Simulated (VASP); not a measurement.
# La3InN (Pm-3m) in VASP: notebook

La3InN is run at these levels: r2SCAN; tasks: single point.

All numbers are computed with VASP 6.6.1; they aren't measurements. Logs are shortened: lines on timing, memory, paths and dates and some standing lists are left out, and cuts for length are marked.

## (1) The cell of the first run

The structure is cubic, space group Pm-3m (No. 221). The conventional cell has a = 4.623 Å, b = 4.623 Å, c = 4.623 Å, α = 90.00°, β = 90.00°, γ = 90.00°. Within 3.1 Å of La (site symmetry 4/mmm) lie 2 N at 2.31 Å. Within 4.3 Å of In (site symmetry m-3m) lie 12 La at 3.27 Å and 8 N at 4.00 Å. N (site symmetry m-3m) has 6 La at 2.31 Å within 3.1 Å.

## (2) Single point, r2SCAN

File POSCAR:

```
La3InN
1.0
    4.6226024190      0.0000000000      0.0000000000
    0.0000000000      4.6226024190      0.0000000000
    0.0000000000      0.0000000000      4.6226024190
La In N
3 1 1
Direct
    0.5000000000      0.5000000000      0.0000000000
    0.0000000000      0.5000000000      0.5000000000
    0.5000000000      0.0000000000      0.5000000000
    0.0000000000      0.0000000000      0.0000000000
    0.5000000000      0.5000000000      0.5000000000
```

File INCAR.step1:

```
ALGO     = Normal         # electronic algorithm
EDIFF    = 1E-4           # SCF threshold, eV
ENCUT    = 520            # plane-wave cutoff, eV
GGA      = PE             # functional
ISMEAR   = -1             # smearing method
LASPH    = True           # aspherical terms in the spheres
LCHARG   = False          # write CHGCAR
LREAL    = False          # projectors in reciprocal space
LWAVE    = True           # write WAVECAR
NBANDS   = 34             # bands
NELM     = 60             # most SCF steps
PREC     = Accurate       # precision mode
SIGMA    = 0.1            # smearing width, eV
```

File INCAR.step2:

```
ALGO     = Normal         # electronic algorithm
EDIFF    = 1E-7           # SCF threshold, eV
ENCUT    = 520            # plane-wave cutoff, eV
ISIF     = 2              # what is computed and relaxed
ISMEAR   = -1             # smearing method
ISTART   = 1            
LASPH    = True           # aspherical terms in the spheres
LCHARG   = False          # write CHGCAR
LMIXTAU  = True         
LREAL    = False          # projectors in reciprocal space
LWAVE    = False          # write WAVECAR
METAGGA  = R2SCAN         # meta-GGA
NBANDS   = 34             # bands
NELM     = 60             # most SCF steps
PREC     = Accurate       # precision mode
SIGMA    = 0.1            # smearing width, eV
```

File KPOINTS:

```
k-points
0
Gamma
  6 6 6
```

Potentials or basis: VASP PAW PBE potentials, release 64 (La, In_d, N).

Started as:

```sh
$ cat potpaw_PBE.64/La/POTCAR potpaw_PBE.64/In_d/POTCAR potpaw_PBE.64/N/POTCAR > POTCAR
$ cp INCAR.step1 INCAR
$ mpirun -np 1 vasp_std > vasp.out
$ cp INCAR.step2 INCAR
$ mpirun -np 1 vasp_std > vasp.out
```

OUTCAR:

```text
EDIFF = 1E-7
   ENCUT = 520
   ISIF = 2
   ISMEAR = -1
   ISTART = 1
   LASPH = True
   LREAL = False
   METAGGA = R2SCAN
   NELM = 60
   PREC = Accurate

 ion  position               nearest neighbor table
   1  0.500  0.500  0.000-   5 2.31   5 2.31   4 3.27   2 3.27   2 3.27   3 3.27   3 3.27   3 3.27
                             4 3.27   3 3.27   2 3.27   4 3.27   2 3.27   4 3.27
   2  0.000  0.500  0.500-   5 2.31   5 2.31   4 3.27   1 3.27   1 3.27   4 3.27   3 3.27   4 3.27
                             4 3.27   1 3.27   3 3.27   3 3.27   1 3.27   3 3.27
   3  0.500  0.000  0.500-   5 2.31   5 2.31   4 3.27   1 3.27   1 3.27   4 3.27   1 3.27   2 3.27
                             2 3.27   1 3.27   2 3.27   4 3.27   4 3.27   2 3.27
   4  0.000  0.000  0.000-   1 3.27   2 3.27   3 3.27   2 3.27   3 3.27   1 3.27   2 3.27   2 3.27
                             1 3.27   3 3.27   3 3.27   1 3.27
   5  0.500  0.500  0.500-   1 2.31   2 2.31   3 2.31   1 2.31   3 2.31   2 2.31

  LATTYP: Found a simple cubic cell.
 ALAT       =     4.6226024190

  Lattice vectors:

 A1 = (   4.6226024190,   0.0000000000,   0.0000000000)
 A2 = (   0.0000000000,   4.6226024190,   0.0000000000)
 A3 = (   0.0000000000,   0.0000000000,   4.6226024190)

Analysis of symmetry for initial positions (statically):
=====================================================================
 Subroutine PRICEL returns:
 Original cell was already a primitive cell.

 Routine SETGRP: Setting up the symmetry group for a
 simple cubic supercell.

 Subroutine GETGRP returns: Found 48 space group operations
 (whereof 48 operations were pure point group operations)
 out of a pool of 48 trial point group operations.

The static configuration has the point symmetry O_h .

Analysis of symmetry for dynamics (positions and initial velocities):
=====================================================================
 Subroutine PRICEL returns:
 Original cell was already a primitive cell.

 Routine SETGRP: Setting up the symmetry group for a
 simple cubic supercell.

 Subroutine GETGRP returns: Found 48 space group operations
 (whereof 48 operations were pure point group operations)
 out of a pool of 48 trial point group operations.

The dynamic configuration has the point symmetry O_h .

 Subroutine INISYM returns: Found 48 space group operations
 (whereof 48 operations are pure point group operations),
 and found     1 'primitive' translations

----------------------------------------------------------------------------------------

                                     Primitive cell

  volume of cell :      98.7779

  direct lattice vectors                    reciprocal lattice vectors
     4.622602419  0.000000000  0.000000000     0.216328360  0.000000000  0.000000000
     0.000000000  4.622602419  0.000000000     0.000000000  0.216328360  0.000000000
     0.000000000  0.000000000  4.622602419     0.000000000  0.000000000  0.216328360

  length of vectors
     4.622602419  4.622602419  4.622602419     0.216328360  0.216328360  0.216328360

  position of ions in fractional coordinates (direct lattice)
     0.500000000  0.500000000  0.000000000
     0.000000000  0.500000000  0.500000000
     0.500000000  0.000000000  0.500000000
     0.000000000  0.000000000  0.000000000
     0.500000000  0.500000000  0.500000000

  ion indices of the primitive-cell ions
   primitive index   ion index
                 1           1
                 2           2
                 3           3
                 4           4
                 5           5

----------------------------------------------------------------------------------------

 KPOINTS: k-points

Automatic generation of k-mesh.
 Grid dimensions read from file:
 generate k-points for:    6    6    6

 Generating k-lattice:

  Cartesian coordinates                     Fractional coordinates (reciprocal lattice)
     0.036054727  0.000000000  0.000000000     0.166666667  0.000000000  0.000000000
     0.000000000  0.036054727  0.000000000     0.000000000  0.166666667  0.000000000
     0.000000000  0.000000000  0.036054727     0.000000000  0.000000000  0.166666667

  Length of vectors
     0.036054727  0.036054727  0.036054727

  Shift w.r.t. Gamma in fractional coordinates (k-lattice)
     0.000000000  0.000000000  0.000000000

 Subroutine IBZKPT returns following result:
 ===========================================

 Found     20 irreducible k-points:

 Following reciprocal coordinates:
            Coordinates               Weight
  0.000000  0.000000  0.000000      1.000000
  0.166667  0.000000  0.000000      6.000000
  0.333333  0.000000  0.000000      6.000000
  0.500000  0.000000  0.000000      3.000000
  0.166667  0.166667  0.000000     12.000000
  0.333333  0.166667  0.000000     24.000000
[... 12 lines left out ...]
  0.500000  0.500000  0.333333      6.000000
  0.500000  0.500000  0.500000      1.000000
   k-points           NKPTS =     20   k-points in BZ     NKDIM =     20   number of bands    NBANDS=     34
   number of dos      NEDOS =    301   number of ions     NIONS =      5
   total plane-waves  NPLWV =  46656
   dimension x,y,z NGX =    36 NGY =   36 NGZ =   36
   dimension x,y,z NGXF=    72 NGYF=   72 NGZF=   72
   ions per type =               3   1   1
   NGX,Y,Z   is equivalent  to a cutoff of  12.95, 12.95, 12.95 a.u.
   NGXF,Y,Z  is equivalent  to a cutoff of  25.89, 25.89, 25.89 a.u.
 SYSTEM =  unknown system
   PREC   = accura    normal or accurate (medium, high low for compatibility)
   ISTART =      1    job   : 0-new  1-cont  2-samecut
   ICHARG =      0    charge: 1-file 2-atom 10-const
   ISPIN  =      1    spin polarized calculation?
   LNONCOLLINEAR =      F non collinear calculations
   LSORBIT =      F    spin-orbit coupling
   LASPH  =      T    aspherical Exc in radial PAW
   ENCUT  =  520.0 eV  38.22 Ry    6.18 a.u.   8.59  8.59  8.59*2*pi/ulx,y,z
   NELM   =     60;   NELMIN=  2; NELMDL=  0     # of ELM steps
   EDIFF  = 0.1E-06   stopping-criterion for ELM
   LREAL  =      F    real-space projection
   EDIFFG = 0.1E-05   stopping-criterion for IOM
   NSW    =      0    number of steps for IOM
   IBRION =     -1    ionic relax: 0-MD 1-quasi-New 2-CG
   NFREE  =      0    steps in history (QN), initial steepest desc. (CG)
   ISIF   =      2    stress and relaxation
   ISYM   =      2    0-nonsym 1-usesym 2-fastsym
   POTIM  = 0.5000    time-step for ionic-motion
   TEBEG  =    0.0;   TEEND  =   0.0 temperature during run
   PSTRESS=    0.0 pullay stress
   NELECT =      51.0000    total number of electrons
   NUPDOWN=      -1.0000    fix difference up-down
   EMIN   =  10.00;   EMAX   =-10.00  energy-range for DOS
   EFERMI =   0.00;   METHOD = LEGACY
   ISMEAR =    -1;   SIGMA  =   0.10  broadening in eV -4-tet -1-fermi 0-gaus
   EFERMI_NEDOS =   21; number of points for ismear=-14 and -15
   IALGO  =     38    algorithm
   IMIX   =      4    mixing-type and parameters
     AMIX     =   0.40;   BMIX     =  1.00
     AMIX_MAG =   1.60;   BMIX_MAG =  1.00
  volume/ion in A,a.u.               =      19.76       133.32
  Fermi-wavevector in a.u.,A,eV,Ry     =   1.313344  2.481859 23.468299  1.724871
  Thomas-Fermi vector in A             =   2.443673
   LORBIT       =      0    0 simple, 1 ext, 2 COOP (PROOUT), +10 PAW based schemes
   METAGGA = R2SCAN    functional components
   LHFCALC =     F    Hartree Fock is set to
   AEXX    =    0.0000 exact exchange contribution
   IVDW    =     0    specifies the selected vdW correction
   LEPSILON=     F    determine dielectric tensor
   LRPA    =     F    only Hartree local field effects (RPA)
 non-spin polarized calculation
  energy-cutoff  :      520.00
  volume of cell :       98.78
 maximum number of plane-waves:      2688
 NGX is ok and might be reduce to    36
   NGX = 17   NGY = 17   NGZ = 17

 number of electron      50.9999988 magnetization

 Free energy of the ion-electron system (eV)
  ---------------------------------------------------
  ext. energy  EPLUGINS =         0.00000000
  ---------------------------------------------------
  free energy    TOTEN  =      -122.70961397 eV

  energy without entropy =     -122.62860587  energy(sigma->0) =     -122.66910992

 E-fermi :  11.8555     XC(G=0): -12.3254

 val. band max:       11.7200181455   @ k =   0.5000   0.5000   0.3333
 cond. band min:      11.8576452787   @ k =   0.3333   0.1667   0.1667
 fundamental gap:      0.1376271332
 Fermi energy:        11.8554832110

 k-point     1 :       0.0000    0.0000    0.0000
  band No.  band energies     occupation
      1     -21.7359      2.00000
      2     -20.6934      2.00000
      3     -20.6934      2.00000
      4      -6.4025      2.00000
      5      -6.4025      2.00000
      6      -6.4025      2.00000
[... 26 lines left out ...]
     33      15.3567      0.00000
     34      15.3567      0.00000

 k-point     2 :       0.1667    0.0000    0.0000
  band No.  band energies     occupation
      1     -21.6789      2.00000
      2     -20.7578      2.00000
      3     -20.6916      2.00000
      4      -6.5183      2.00000
      5      -6.3219      2.00000
      6      -6.3219      2.00000
[... 26 lines left out ...]
     33      15.3230      0.00000
     34      15.3310      0.00000

 k-point     3 :       0.3333    0.0000    0.0000
  band No.  band energies     occupation
      1     -21.5308      2.00000
      2     -20.9208      2.00000
      3     -20.6878      2.00000
      4      -6.7056      2.00000
      5      -6.1289      2.00000
      6      -6.1289      2.00000
[... 26 lines left out ...]
     33      15.1030      0.00000
     34      15.1480      0.00000

 k-point     4 :       0.5000    0.0000    0.0000
  band No.  band energies     occupation
      1     -21.4126      2.00000
      2     -21.0465      2.00000
      3     -20.6860      2.00000
      4      -6.7813      2.00000
      5      -6.0063      2.00000
      6      -6.0063      2.00000
[... 26 lines left out ...]
     33      14.4112      0.00000
     34      14.6677      0.00000

 k-point     5 :       0.1667    0.1667    0.0000
  band No.  band energies     occupation
      1     -21.6240      2.00000
      2     -20.7824      2.00000
      3     -20.7251      2.00000
      4      -6.9215      2.00000
      5      -6.2376      2.00000
      6      -5.9298      2.00000
[... 473 lines left out ...]
 k-point    18 :       0.5000    0.3333    0.3333
  band No.  band energies     occupation
      1     -21.1256      2.00000
      2     -21.0282      2.00000
      3     -20.9421      2.00000
      4      -8.9601      2.00000
      5      -5.8453      2.00000
      6      -5.7513      2.00000
[... 26 lines left out ...]
     33      14.9887      0.00000
     34      15.1108      0.00000

 k-point    19 :       0.5000    0.5000    0.3333
  band No.  band energies     occupation
      1     -21.0327      2.00000
      2     -21.0253      2.00000
      3     -21.0253      2.00000
      4      -9.1778      2.00000
      5      -5.9522      2.00000
      6      -5.7749      2.00000
[... 26 lines left out ...]
     33      14.9840      0.00000
     34      14.9842      0.00000

 k-point    20 :       0.5000    0.5000    0.5000
  band No.  band energies     occupation
      1     -21.0226      2.00000
      2     -21.0226      2.00000
      3     -21.0226      2.00000
      4      -9.4021      2.00000
      5      -5.9247      2.00000
      6      -5.9247      2.00000
[... 26 lines left out ...]
     33      14.4675      0.00000
     34      14.4675      0.00000

------------------------ aborting loop because EDIFF is reached ----------------------------------------

  FORCE on cell =-STRESS in cart. coord.  units (eV):
  Direction    XX          YY          ZZ          XY          YZ          ZX
  --------------------------------------------------------------------------------------
  -------------------------------------------------------------------------------------
  Total       24.5309153     24.5309153     24.5309153      0.0000000     -0.0000000      0.0000000
  in kB      397.8915432    397.8915432    397.8915432      0.0000000     -0.0000000      0.0000000
  external PRESSURE =     397.8915432 kB  Pullay stress =       0.0000000 kB

 VOLUME and BASIS-vectors are now :
 -----------------------------------------------------------------------------
  energy-cutoff  :      520.00
  volume of cell :       98.78
      direct lattice vectors                 reciprocal lattice vectors
     4.622602419  0.000000000  0.000000000     0.216328360  0.000000000  0.000000000
     0.000000000  4.622602419  0.000000000     0.000000000  0.216328360  0.000000000
     0.000000000  0.000000000  4.622602419     0.000000000  0.000000000  0.216328360

 POSITION                                       TOTAL-FORCE (eV/Angst)
 -----------------------------------------------------------------------------------
      2.31130      2.31130      0.00000         0.000000      0.000000      0.000000
      0.00000      2.31130      2.31130         0.000000      0.000000      0.000000
      2.31130      0.00000      2.31130         0.000000      0.000000      0.000000
      0.00000      0.00000      0.00000         0.000000      0.000000      0.000000
      2.31130      2.31130      2.31130         0.000000      0.000000      0.000000
 -----------------------------------------------------------------------------------
    total drift:                                0.000000      0.000000      0.000000

  FREE ENERGIE OF THE ION-ELECTRON SYSTEM (eV)
  ---------------------------------------------------
  free  energy   TOTEN  =      -122.7096139710 eV

  energy  without entropy=     -122.6286058742  energy(sigma->0) =     -122.66910992
```

Wall time 2.5 min (1 thread of Intel Xeon 6975P-C (Granite Rapids), shared host); peak memory 0.27 GiB.

Results:

* Free energy: -122.7096 eV
* Pressure: 39.8 GPa
* Band gap on the k mesh: zero (an odd number of electrons rules out a gap without spin polarisation)

Caveat: the cell stands under pressure; the PAW data sets were made with another functional, which shifts forces and pressure a little; spin-orbit coupling is left out, which moves the levels of the heavy elements.

## (3) Single point, r2SCAN

This run uses another cell than the first one, of 20.86 Å³/atom.

POSCAR: that of step 2 with these lines changed.

```diff
@@ -2,5 +2,5 @@
 1.0
-    4.6226024190      0.0000000000      0.0000000000
-    0.0000000000      4.6226024190      0.0000000000
-    0.0000000000      0.0000000000      4.6226024190
+    4.7073678434      0.0000000000      0.0000000000
+    0.0000000000      4.7073678434      0.0000000000
+    0.0000000000      0.0000000000      4.7073678434
 La In N
```

File INCAR.step1:

```
PREC     = Accurate       # precision mode
ENCUT    = 520            # plane-wave cutoff, eV
ISMEAR   = -1             # smearing method
SIGMA    = 0.1            # smearing width, eV
LREAL    = False          # projectors in reciprocal space
LASPH    = True           # aspherical terms in the spheres
NELM     = 60             # most SCF steps
NBANDS   = 34             # bands
GGA      = PE             # functional
ALGO     = Normal         # electronic algorithm
EDIFF    = 1E-4           # SCF threshold, eV
LWAVE    = True           # write WAVECAR
LCHARG   = False          # write CHGCAR
```

File INCAR.step2:

```
PREC     = Accurate       # precision mode
ENCUT    = 520            # plane-wave cutoff, eV
EDIFF    = 1E-6           # SCF threshold, eV
ISMEAR   = -1             # smearing method
SIGMA    = 0.1            # smearing width, eV
LREAL    = False          # projectors in reciprocal space
LASPH    = True           # aspherical terms in the spheres
NELM     = 60             # most SCF steps
ALGO     = Normal         # electronic algorithm
ISIF     = 2              # what is computed and relaxed
LWAVE    = False          # write WAVECAR
LCHARG   = False          # write CHGCAR
METAGGA  = R2SCAN         # meta-GGA
LMIXTAU  = True         
NBANDS   = 34             # bands
ISTART   = 1
```

File KPOINTS:

```
regular mesh
0
Gamma
  6 6 6
```

Potentials or basis: VASP PAW PBE potentials, release 64 (La, In_d, N).

Started as:

```sh
$ cat potpaw_PBE.64/La/POTCAR potpaw_PBE.64/In_d/POTCAR potpaw_PBE.64/N/POTCAR > POTCAR
$ cp INCAR.step1 INCAR
$ mpirun -np 1 vasp_std > vasp.out
$ cp INCAR.step2 INCAR
$ mpirun -np 1 vasp_std > vasp.out
```

Run time: 2.2 min. Hardware: 1 thread of Intel Xeon 6975P-C (Granite Rapids), shared host; peak memory 0.26 GiB.

Results (log left out):

```
Free energy            : -123.9084 eV
Pressure               : 29.8 GPa
Band gap on the k mesh : zero (an odd number of electrons rules out a gap without spin polarisation)
```

Levels at points of the mesh, in eV from the Fermi level:
```tsv
k point	band 22	band 23	band 24	band 25	band 26	band 27	band 28	band 29
(0.00, 0.00, 0.00)	-1.33	-1.14	-1.14	-1.14	-1.08	-1.08	1.27	1.27
(0.50, 0.00, 0.00)	-1.49	-1.49	-0.94	-0.94	-0.77	0.98	1.45	2.13
(0.50, 0.50, 0.00)	-2.11	-1.74	-1.17	-1.17	1.47	1.47	1.73	1.73
(0.50, 0.50, 0.50)	-5.17	0.68	0.68	0.68	1.40	1.40	1.40	1.92
```

Caveat: the cell stands under pressure; the PAW data sets were made with another functional, which shifts forces and pressure a little; spin-orbit coupling is left out, which moves the levels of the heavy elements.

(Part 1 of 2 ends here.)

The gap in the log of VASP goes by the Fermi energy; the results here count the filled bands.